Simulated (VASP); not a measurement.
# CoOs (P-6m2) in VASP: notebook, part 2 of 2

VASP 6.6.1.

**3. Single point, PBEsol**

This run uses another cell than the first one, of 12.72 Å³/atom.

The input, INCAR:

```
  ALGO = Normal
  EDIFF = 1E-7
  ENCUT = 520
  GGA = PS
  ISIF = 2
  ISMEAR = -1
  LASPH = True
  LCHARG = False
  LREAL = False
  LWAVE = False
  NBANDS = 16
  NELM = 80
  PREC = Accurate
  SIGMA = 0.1
```

The input, KPOINTS:

```
k-points
0
Gamma
  14 14 8
```

The input, POSCAR:

```
CoOs
1.0
    2.6712738749      0.0000000000      0.0000000000
   -1.3356369374      2.3133910361      0.0000000000
    0.0000000000      0.0000000000      4.1165570000
Co Os
1 1
Direct
    0.6666666667      0.3333333333      0.5000000000
    0.3333333333      0.6666666667      0.0000000000
```

Potentials or basis: VASP PAW PBE potentials, release 64 (Co, Os).

On the command line:

```console
> cat potpaw_PBE.64/Co/POTCAR potpaw_PBE.64/Os/POTCAR > POTCAR
> mpirun -np 1 vasp_std > vasp.out
```

OUTCAR:

```text
EDIFF = 1E-7
   ENCUT = 520
   GGA = PS
   ISIF = 2
   ISMEAR = -1
   LASPH = True
   LREAL = False
   NELM = 80
   PREC = Accurate

 ion  position               nearest neighbor table
   1  0.667  0.333  0.500-   2 2.57   2 2.57   2 2.57   2 2.57   2 2.57   2 2.57
   2  0.333  0.667  0.000-   1 2.57   1 2.57   1 2.57   1 2.57   1 2.57   1 2.57

  LATTYP: Found a hexagonal cell.
 ALAT       =     2.6712738749
 C/A-ratio  =     1.5410464044

  Lattice vectors:

 A1 = (   2.6712738749,   0.0000000000,   0.0000000000)
 A2 = (  -1.3356369374,   2.3133910361,   0.0000000000)
 A3 = (   0.0000000000,   0.0000000000,   4.1165570000)

Analysis of symmetry for initial positions (statically):
=====================================================================
 Subroutine PRICEL returns:
 Original cell was already a primitive cell.

 Routine SETGRP: Setting up the symmetry group for a
 hexagonal supercell.

 Subroutine GETGRP returns: Found 12 space group operations
 (whereof 12 operations were pure point group operations)
 out of a pool of 24 trial point group operations.

The static configuration has the point symmetry D_3h.

Analysis of symmetry for dynamics (positions and initial velocities):
=====================================================================
 Subroutine PRICEL returns:
 Original cell was already a primitive cell.

 Routine SETGRP: Setting up the symmetry group for a
 hexagonal supercell.

 Subroutine GETGRP returns: Found 12 space group operations
 (whereof 12 operations were pure point group operations)
 out of a pool of 24 trial point group operations.

The dynamic configuration has the point symmetry D_3h.

 Subroutine INISYM returns: Found 12 space group operations
 (whereof 12 operations are pure point group operations),
 and found     1 'primitive' translations

----------------------------------------------------------------------------------------

[... 111 lines left out ...]
     AMIX     =   0.40;   BMIX     =  1.00
     AMIX_MAG =   1.60;   BMIX_MAG =  1.00
  volume/ion in A,a.u.               =      12.72        85.84
  Fermi-wavevector in a.u.,A,eV,Ry     =   1.431278  2.704723 27.872299  2.048556
  Thomas-Fermi vector in A             =   2.551032
   LORBIT       =      0    0 simple, 1 ext, 2 COOP (PROOUT), +10 PAW based schemes
   GGA     = PS    functional components
   LHFCALC =     F    Hartree Fock is set to
   AEXX    =    0.0000 exact exchange contribution
   IVDW    =     0    specifies the selected vdW correction
   LEPSILON=     F    determine dielectric tensor
   LRPA    =     F    only Hartree local field effects (RPA)
 non-spin polarized calculation
  energy-cutoff  :      520.00
  volume of cell :       25.44
 maximum number of plane-waves:       703
 NGX is ok and might be reduce to    20
   NGX =  9   NGY =  9   NGZ = 15

 number of electron      17.0000002 magnetization

 Free energy of the ion-electron system (eV)
  ---------------------------------------------------
  ext. energy  EPLUGINS =         0.00000000
  ---------------------------------------------------
  free energy    TOTEN  =       -19.69506811 eV

  energy without entropy =      -19.59913373  energy(sigma->0) =      -19.64710092

 E-fermi :   9.2527     XC(G=0): -13.7563

 val. band max:        9.2506897886   @ k =   0.4286   0.0714   0.0000
 cond. band min:       9.2598568799   @ k =   0.2857   0.2857   0.0000
 fundamental gap:      0.0091670913
 Fermi energy:         9.2527036697

 k-point     1 :       0.0000    0.0000    0.0000
  band No.  band energies     occupation
      1      -0.7583      2.00000
      2       2.9162      2.00000
      3       6.6267      2.00000
      4       6.6267      2.00000
      5       7.4015      2.00000
      6       7.8030      2.00000
[... 433 lines left out ...]
      3       5.0547      2.00000
      4       5.4685      2.00000
      5       5.8020      2.00000
      6       7.2298      2.00000
[... 8 lines left out ...]
     15      22.7945      0.00000
     16      23.9666      0.00000

 [... further k-points ...]

------------------------ aborting loop because EDIFF is reached ----------------------------------------

  FORCE on cell =-STRESS in cart. coord.  units (eV):
  Direction    XX          YY          ZZ          XY          YZ          ZX
  --------------------------------------------------------------------------------------
  -------------------------------------------------------------------------------------
  Total       -2.2980868     -2.2980868     -2.2829735     -0.0000000      0.0000000      0.0000000
  in kB     -144.7356167   -144.7356167   -143.7837657     -0.0000000      0.0000000      0.0000000
  external PRESSURE =    -144.4183330 kB  Pullay stress =       0.0000000 kB

 VOLUME and BASIS-vectors are now :
 -----------------------------------------------------------------------------
  energy-cutoff  :      520.00
  volume of cell :       25.44
      direct lattice vectors                 reciprocal lattice vectors
     2.671273875  0.000000000  0.000000000     0.374353229  0.216132937  0.000000000
    -1.335636937  2.313391036  0.000000000     0.000000000  0.432265875  0.000000000
     0.000000000  0.000000000  4.116557000     0.000000000  0.000000000  0.242921451

 POSITION                                       TOTAL-FORCE (eV/Angst)
 -----------------------------------------------------------------------------------
      1.33564      0.77113      2.05828        -0.000000      0.000000      0.000000
     -0.00000      1.54226      0.00000         0.000000     -0.000000      0.000000
 -----------------------------------------------------------------------------------
    total drift:                               -0.000000      0.000000      0.000000

  FREE ENERGIE OF THE ION-ELECTRON SYSTEM (eV)
  ---------------------------------------------------
  free  energy   TOTEN  =       -19.6950681056 eV

  energy  without entropy=      -19.5991337302  energy(sigma->0) =      -19.64710092
```

OSZICAR:

```text
N       E                     dE             d eps       ncg     rms          rms(c)
DAV:   1     0.803512196675E+02    0.80351E+02   -0.75722E+03  3848   0.120E+03
DAV:   2    -0.179834610466E+02   -0.98335E+02   -0.87285E+02  3896   0.266E+02
DAV:   3    -0.220695242474E+02   -0.40861E+01   -0.39517E+01  4984   0.602E+01
DAV:   4    -0.221076193620E+02   -0.38095E-01   -0.38077E-01  4528   0.534E+00
DAV:   5    -0.221084915966E+02   -0.87223E-03   -0.87221E-03  5176   0.831E-01    0.206E+01
DAV:   6    -0.289108398933E+02   -0.68023E+01   -0.23320E+01  4232   0.120E+02    0.283E+01
DAV:   7    -0.198065858469E+02    0.91043E+01   -0.76888E+00  4760   0.873E+01    0.419E+00
DAV:   8    -0.197964089036E+02    0.10177E-01   -0.76566E-01  5384   0.964E+00    0.347E+00
DAV:   9    -0.197022311119E+02    0.94178E-01   -0.10684E-01  5416   0.712E+00    0.103E+00
DAV:  10    -0.196959600080E+02    0.62711E-02   -0.69865E-03  4696   0.956E-01    0.376E-01
DAV:  11    -0.196954195789E+02    0.54043E-03   -0.15085E-03  5816   0.861E-01    0.230E-01
DAV:  12    -0.196950790417E+02    0.34054E-03   -0.30308E-04  5480   0.384E-01    0.446E-02
DAV:  13    -0.196950747849E+02    0.42568E-05   -0.25857E-05  4616   0.443E-02    0.281E-02
DAV:  14    -0.196950699354E+02    0.48495E-05   -0.11274E-05  5464   0.802E-02    0.165E-02
DAV:  15    -0.196950681977E+02    0.17378E-05   -0.24230E-06  4928   0.372E-02    0.273E-03
DAV:  16    -0.196950681056E+02    0.92087E-07   -0.15315E-07  2856   0.364E-03
   1 F= -.19695068E+02 E0= -.19647101E+02  d E =-.959344E-01
```

It took 53 s on 1 thread of Intel Xeon Platinum 8488C (Sapphire Rapids), shared host; peak memory 0.18 GiB.

Results:

| Quantity | Value |
| --- | --- |
| Free energy | -19.6951 eV |
| Pressure | -14.4 GPa |
| Band gap on the k mesh | zero (an odd number of electrons rules out a gap without spin polarisation) |

Stress tensor (GPa, compression positive):
```
-14.47   0.00   0.00
  0.00 -14.47   0.00
  0.00   0.00 -14.38
```

Caveat: the cell stands under tension; the PAW data sets were made with another functional, which shifts forces and pressure a little; spin-orbit coupling is left out, which moves the levels of the heavy elements; the run has no spin polarisation. Spin polarisation is off, so any magnetic state and its effect on volume and gap are missing.

**4. Single point, PBEsol (13.23 Å³/atom)**

This run uses another cell than the first one, of 13.23 Å³/atom.

The input, INCAR:

```
PREC = Accurate
ENCUT = 520
EDIFF = 1E-7
ISMEAR = -1
SIGMA = 0.1
LREAL = F
LASPH = T
NELM = 60
ALGO = Normal
ISIF = 2
LWAVE = F
LCHARG = F
GGA = PS
NBANDS = 16
```

The input, KPOINTS:

```
Automatic mesh
0
Gamma
  14 14 8
```

The input, POSCAR:

```
CoOs
1.0
    2.7064262465      0.0000000000      0.0000000000
   -1.3532131233      2.3438338830      0.0000000000
    0.0000000000      0.0000000000      4.1707284359
Co Os
1 1
Direct
    0.6666666667      0.3333333333      0.5000000000
    0.3333333333      0.6666666667      0.0000000000
```

On the command line:

```console
> cat potpaw_PBE.64/Co/POTCAR potpaw_PBE.64/Os/POTCAR > POTCAR
> mpirun -np 1 vasp_std > vasp.out
```

It took 42 s on 1 thread of Intel Xeon Platinum 8488C (Sapphire Rapids), shared host; peak memory 0.18 GiB.

It converged, with:

- Free energy: -19.5701 eV
- Pressure: -24.6 GPa
- Band gap on the k mesh: zero (an odd number of electrons rules out a gap without spin polarisation)

Stress tensor (GPa, compression positive):
```
-24.76   0.00   0.00
  0.00 -24.76   0.00
  0.00   0.00 -24.20
```

Levels at points of the mesh, in eV from the Fermi level:
| k point | band 5 | band 6 | band 7 | band 8 | band 9 | band 10 | band 11 | band 12 |
| --- | --- | --- | --- | --- | --- | --- | --- | --- |
| (0.00, 0.00, 0.00) | -1.74 | -1.36 | -1.36 | -1.36 | -1.36 | 0.36 | 1.07 | 1.07 |
| (0.50, 0.00, 0.00) | -2.38 | -1.74 | -1.32 | -0.05 | 1.27 | 1.89 | 2.73 | 5.60 |
| (0.00, 0.00, 0.50) | -2.81 | -2.08 | -1.84 | -1.84 | -0.35 | -0.35 | 0.99 | 0.99 |
| (0.50, 0.00, 0.50) | -1.22 | -0.79 | -0.62 | 0.04 | 0.21 | 1.61 | 2.43 | 2.75 |

Caveat: the cell stands under tension; the PAW data sets were made with another functional, which shifts forces and pressure a little; spin-orbit coupling is left out, which moves the levels of the heavy elements; the run has no spin polarisation. Spin polarisation is off, so any magnetic state and its effect on volume and gap are missing.

**5. Single point, PBEsol (13.99 Å³/atom)**

This run uses another cell than the first one, of 13.99 Å³/atom.

The input, INCAR:

```
SYSTEM = CoOs
PREC = Accurate
ENCUT = 520
EDIFF = 1E-6
ISMEAR = -1
SIGMA = 0.1
LREAL = .False.
LASPH = .True.
NELM = 60
ALGO = Normal
ISIF = 2
LWAVE = .False.
LCHARG = .False.
GGA = PS
NBANDS = 16
```

The input, KPOINTS:

```
Automatic mesh
0
Gamma
  14 14 8
  0 0 0
```

The input, POSCAR:

```
CoOs
1.0
    2.7575029040      0.0000000000      0.0000000000
   -1.3787514520      2.3880675658      0.0000000000
    0.0000000000      0.0000000000      4.2494399352
Co Os
1 1
Direct
    0.6666666667      0.3333333333      0.5000000000
    0.3333333333      0.6666666667      0.0000000000
```

On the command line:

```console
> cat potpaw_PBE.64/Co/POTCAR potpaw_PBE.64/Os/POTCAR > POTCAR
> mpirun -np 1 vasp_std > vasp.out
```

Run time: 50 s. Hardware: 1 thread of Intel Xeon Platinum 8488C (Sapphire Rapids), shared host; peak memory 0.19 GiB.

It converged, with:

- Free energy: -19.2806 eV
- Pressure: -35.6 GPa
- Band gap on the k mesh: zero (an odd number of electrons rules out a gap without spin polarisation)

Stress tensor (GPa, compression positive):
```
-35.95   0.00   0.00
  0.00 -35.95   0.00
  0.00   0.00 -34.91
```

Levels at points of the mesh, in eV from the Fermi level:
| k point | band 5 | band 6 | band 7 | band 8 | band 9 | band 10 | band 11 | band 12 |
| --- | --- | --- | --- | --- | --- | --- | --- | --- |
| (0.00, 0.00, 0.00) | -1.59 | -1.25 | -1.25 | -1.24 | -1.24 | 0.40 | 0.97 | 0.97 |
| (0.50, 0.00, 0.00) | -2.21 | -1.60 | -1.21 | -0.05 | 1.15 | 1.75 | 2.49 | 5.21 |
| (0.00, 0.00, 0.50) | -2.58 | -1.91 | -1.68 | -1.68 | -0.32 | -0.32 | 0.89 | 0.89 |
| (0.50, 0.00, 0.50) | -1.12 | -0.73 | -0.54 | 0.04 | 0.19 | 1.58 | 2.27 | 2.50 |

Caveat: the cell stands under tension; the PAW data sets were made with another functional, which shifts forces and pressure a little; spin-orbit coupling is left out, which moves the levels of the heavy elements; the run has no spin polarisation.

**6. Overview**

| cell | gap on the mesh (eV) | pressure (GPa) |
| --- | --- | --- |
| a = 2.635, b = 2.635, c = 4.061 Å, angles 90.0, 90.0, 120.0°, 2 atoms | none | -1.6 |
| a = 2.671, b = 2.671, c = 4.117 Å, angles 90.0, 90.0, 120.0°, 2 atoms | none | -14.4 |
| a = 2.706, b = 2.706, c = 4.171 Å, angles 90.0, 90.0, 120.0°, 2 atoms | none | -24.6 |
| a = 2.758, b = 2.758, c = 4.249 Å, angles 90.0, 90.0, 120.0°, 2 atoms | none | -35.6 |

Alike in all rows: task single point; level PBEsol; potentials or basis VASP PAW PBE potentials, release 64 (Co, Os); no spin polarisation; k mesh 14 × 14 × 8; cutoff (eV) 520; smearing fermi-dirac 0.1 eV.

Caveats: the PAW data sets were made with another functional, which shifts forces and pressure a little; spin-orbit coupling is left out, which moves the levels of the heavy elements; the run has no spin polarisation; the cell stands under tension (at least some runs).

Absolute energies hang on the potentials; compare differences alone.
